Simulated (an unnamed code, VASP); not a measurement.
# GaP: VASP beside the unnamed code, part 2 of 2

Aim: how closely do two programs agree when they are given the same cell, functional and k mesh? The cell is taken from a series of runs on this material, whose earlier steps may have relaxed, scaled, displaced or heated it; both programs get it as it stands.

VASP 6.6.1 and the unnamed code.

So far, gap on the k-mesh: step 4 (comparison) 1.17.

## Step 6: unnamed code: single point, LDA, pair 2

Level of this step: the unnamed code beside VASP: Kohn-Sham DFT, plane waves, LDA (unnamed code).

The same cell, functional (in two slightly different forms), mesh and smearing now go to the unnamed code, which takes its cutoff from its data sets.

The cell is taken from a series of runs on this material, whose earlier steps may have relaxed, scaled, displaced or heated it; both programs get it as it stands.

Contents of input.yaml:

```yaml
crystal:
  lattice:
    - [0.0, 2.6776131841, 2.6776131841]
    - [2.6776131841, 0.0, 2.6776131841]
    - [2.6776131841, 2.6776131841, 0.0]
  atoms:
    - { symbol: P, position: [0.75, 0.75, 0.75] }
    - { symbol: Ga, position: [0.0, 0.0, 0.0] }
kpoints:
  mp_grid: { grid: [12, 12, 12] }
hamiltonian:
  xc: lda
  pseudopotentials: { kind: paw, paw: { folder: soft_1 }, xc_functional: pbe }
scf:
  occupations: { method: gaussian, width: 0.02 }
output:
  forces: true
  stress: true
  eigenvalues: true
```

On the command line:

```console
$ dft run input.yaml --threads 4 --pin off --max-ram 10240MiB --backend cpu --events-out ev --progress --plain --runs-dir out
```

Numbers of over 12 decimals in the logs are rounded to 6 here.

What it wrote:

```text
[...]
Crystal: 2 atoms, lattice volume = 38.395 Å³
Basis set: ecut = 420 eV, 749 PW (Γ)
Bands: 13, of which v1, the nominal top of the filled ones, is band 9 counted from 1 (8 counted from 0)
Symmetry: 24 space group operations
[...]
k-points: 72 of 1728 (time reversal used)
[...]
--- Band table (eV; the first three rows and the last of 72) ---
  k-point 0: bands = [... 5 lower, -5.4165, 7.5111, 7.5111, 7.5111, 9.5614, 11.2825, 11.2825, 11.2825]
  k-point 1: bands = [... 5 lower, -5.3194, 6.5853, 7.3884, 7.3884, 10.0074, 11.4665, 11.4665, 11.5279]
  k-point 2: bands = [... 5 lower, -5.0346, 5.0260, 7.1024, 7.1024, 9.9872, 11.8709, 11.8709, 12.5964]
  k-point 71: bands = [... 5 lower, -2.0497, 0.6366, 3.6342, 3.7743, 12.1157, 12.5032, 13.5047, 13.6286]
[key lines of the parts left out:]
SCF converged after 7 iterations
Free energy (F): -4433.768180 eV
Fermi energy:    8.185964 eV
P = ⅓ Tr σ = 1.9065 GPa (19.065 kbar)
```

It took 1.2 s on 4 threads of Arm Neoverse V1, shared host; peak memory 0.33 GiB.

Between step 4 and this run (cell volume +8.9 %) the value for the gap on the k-mesh moves from 1.17 to 1.35.

## Step 7: Differences

Compared:

| quantity | unnamed code | VASP | difference |
| --- | --- | --- | --- |
| pressure (GPa) | 1.91 | 1.92 | -0.01 |
| gap on the k mesh (eV) | 1.350 | 1.353 | -0.003 |

A gap on the mesh is an upper bound, since the band edges may lie between its points.

## Step 8: unnamed code: single point, LDA, pair 3

With cell and atoms fixed, the geometry can't cause a difference; cores, projectors, grids and the points listed under the comparison can. The cell compared in this pair holds 37.61 Å³, against 38.39 Å³ for the pair before.

The cell is taken from a series of runs on this material, whose earlier steps may have relaxed, scaled, displaced or heated it; both programs get it as it stands.

input.yaml, the sections that differ from step 6:

```yaml
crystal:
  lattice:
    - [0.0, 2.6592727922, 2.6592727922]
    - [2.6592727922, 0.0, 2.6592727922]
    - [2.6592727922, 2.6592727922, 0.0]
  atoms:
    - { symbol: P, position: [0.75, 0.75, 0.75] }
    - { symbol: Ga, position: [0.0, 0.0, 0.0] }
# kpoints, hamiltonian, scf, output: as in step 6
```

What it wrote:

```text
[...]
Crystal: 2 atoms, lattice volume = 37.611 Å³
Basis set: ecut = 420 eV, 725 PW (Γ)
Bands: 13, of which v1, the nominal top of the filled ones, is band 9 counted from 1 (8 counted from 0)
Symmetry: 24 space group operations
[...]
k-points: 72 of 1728 (time reversal used)
[...]
--- Band table (eV; the first three rows and the last of 72) ---
  k-point 0: bands = [... 5 lower, -5.3058, 7.7890, 7.7890, 7.7890, 10.0140, 11.5509, 11.5509, 11.5509]
  k-point 1: bands = [... 5 lower, -5.2058, 6.8650, 7.6619, 7.6619, 10.4245, 11.7401, 11.7401, 11.8263]
  k-point 2: bands = [... 5 lower, -4.9132, 5.2826, 7.3671, 7.3671, 10.3497, 12.1539, 12.1539, 12.9612]
  k-point 71: bands = [... 5 lower, -1.8280, 0.8191, 3.8077, 3.9442, 12.3976, 12.8680, 13.7766, 13.9654]
[key lines of the parts left out:]
SCF converged after 7 iterations
Free energy (F): -4433.753761 eV
Fermi energy:    8.444132 eV
P = ⅓ Tr σ = 4.0300 GPa (40.300 kbar)
```

The job ended after 1.2 s (4 threads of Arm Neoverse V1, shared host; peak memory 0.34 GiB).

For the gap on the k-mesh, step 4 gave 1.17; this run, with cell volume +6.7 %, gives 1.31.

## Step 9: VASP: single point, LDA, pair 3

The same cell, functional (in two slightly different forms), mesh and smearing now go to VASP, with its own data sets.

Contents of INCAR:

```
SYSTEM = GaP
PREC = Accurate
ENCUT = 500
EDIFF = 1E-06
NELM = 120
ISMEAR = 0
SIGMA = 0.02
LREAL = .FALSE.
ALGO = Normal
GGA = PW92
NBANDS = 15
LORBIT = 11
LWAVE = .FALSE.
LCHARG = .FALSE.
ISIF = 2
LASPH = .TRUE.
GGA_COMPAT = .FALSE.
EFERMI = MIDGAP
```

Contents of POSCAR:

```
GaP
1.0
    0.0000000000      2.6592727922      2.6592727922
    2.6592727922      0.0000000000      2.6592727922
    2.6592727922      2.6592727922      0.0000000000
P Ga
1 1
Direct
    0.7500000000      0.7500000000      0.7500000000
    0.0000000000      0.0000000000      0.0000000000
```

Contents of KPOINTS:

```
Automatic mesh
0
Gamma
12 12 12
0 0 0
```

Potentials, in the order of the species: P and Ga_d (LDA family, release 64).

On the command line:

```console
$ mpirun -np 1 vasp_std
```

What it wrote:

```text
[... set-up lines as in an earlier step ...]
 entering main loop
       N       E                     dE             d eps       ncg     rms          rms(c)
DAV:   1     0.779975972947E+02    0.77998E+02   -0.90183E+03  2270   0.173E+03
DAV:   2    -0.471952357447E+01   -0.82717E+02   -0.78815E+02  2503   0.317E+02
DAV:   3    -0.106841351789E+02   -0.59646E+01   -0.59412E+01  2657   0.682E+01
DAV:   4    -0.107816849826E+02   -0.97550E-01   -0.97521E-01  2677   0.927E+00
[...]
DAV:  10    -0.104293654859E+02    0.75139E-05   -0.57083E-05  3258   0.101E-01    0.235E-02
DAV:  11    -0.104293712890E+02   -0.58031E-05   -0.97896E-06  2773   0.451E-02    0.831E-03
DAV:  12    -0.104293710597E+02    0.22926E-06   -0.46393E-07  1885   0.841E-03
   1 F= -.10429371E+02 E0= -.10429371E+02  d E =0.000000E+00
```

From OUTCAR (step 9):

```text
  Total        0.9480241      0.9480241      0.9480241     -0.0000000      0.0000000     -0.0000000
  in kB       40.3841839     40.3841839     40.3841839     -0.0000000      0.0000000     -0.0000000
  external PRESSURE =      40.3841839 kB  Pullay stress =       0.0000000 kB

 POSITION                                       TOTAL-FORCE (eV/Angst)
 -----------------------------------------------------------------------------------
      3.98891      3.98891      3.98891        -0.000000     -0.000000     -0.000000
      0.00000      0.00000      0.00000         0.000000      0.000000      0.000000
 -----------------------------------------------------------------------------------
    total drift:                               -0.000001     -0.000001     -0.000001

  FREE ENERGIE OF THE ION-ELECTRON SYSTEM (eV)
  ---------------------------------------------------
  free  energy   TOTEN  =       -10.4293710597 eV

  energy  without entropy=      -10.4293710597  energy(sigma->0) =      -10.42937106

[... 1 part as in an earlier step ...]

[... 2 further parts left out ...]
[key lines of the parts left out:]
E-fermi :   5.9526
```

The run ends at a pressure of 4.04 GPa.

## Step 10: Comparison

Compared:

```csv
quantity,unnamed code,VASP,difference
pressure (GPa),4.03,4.04,-0.01
gap on the k mesh (eV),1.310,1.314,-0.003
```

A gap on the mesh is an upper bound, since the band edges may lie between its points.

## Step 11: What came out

| Property | Result |
| --- | --- |
| difference in gap on the k mesh (single point, LDA, pair 1) | -0.0031 eV |
| difference in gap on the k mesh (single point, LDA, pair 2) | -0.0032 eV |
| difference in gap on the k mesh (single point, LDA, pair 3) | -0.0033 eV |

The difference in gap on the k mesh is -0.0033 eV (single point, LDA, pair 3), within the 0.08 eV picked in this series as the mark of a large difference. 5 further pairs of this series are not shown here. How closely two codes agree says nothing of how well the functional describes the real material.

[Lines on the potential files, build, host, timing and source positions are cut from VASP's logs without a mark.]

[Logs are printed without paths, hosts, clocks, repeated set-up lines and the standing remarks that a program may print on its own settings, such as how far it seeks lower states.]

[Hosts, paths, dates, database ids (printed as entryN), source tags and the programs' standing remarks are cut or masked in the printed files.]

[VASP runs that did not converge can be left out without a line of their own.]
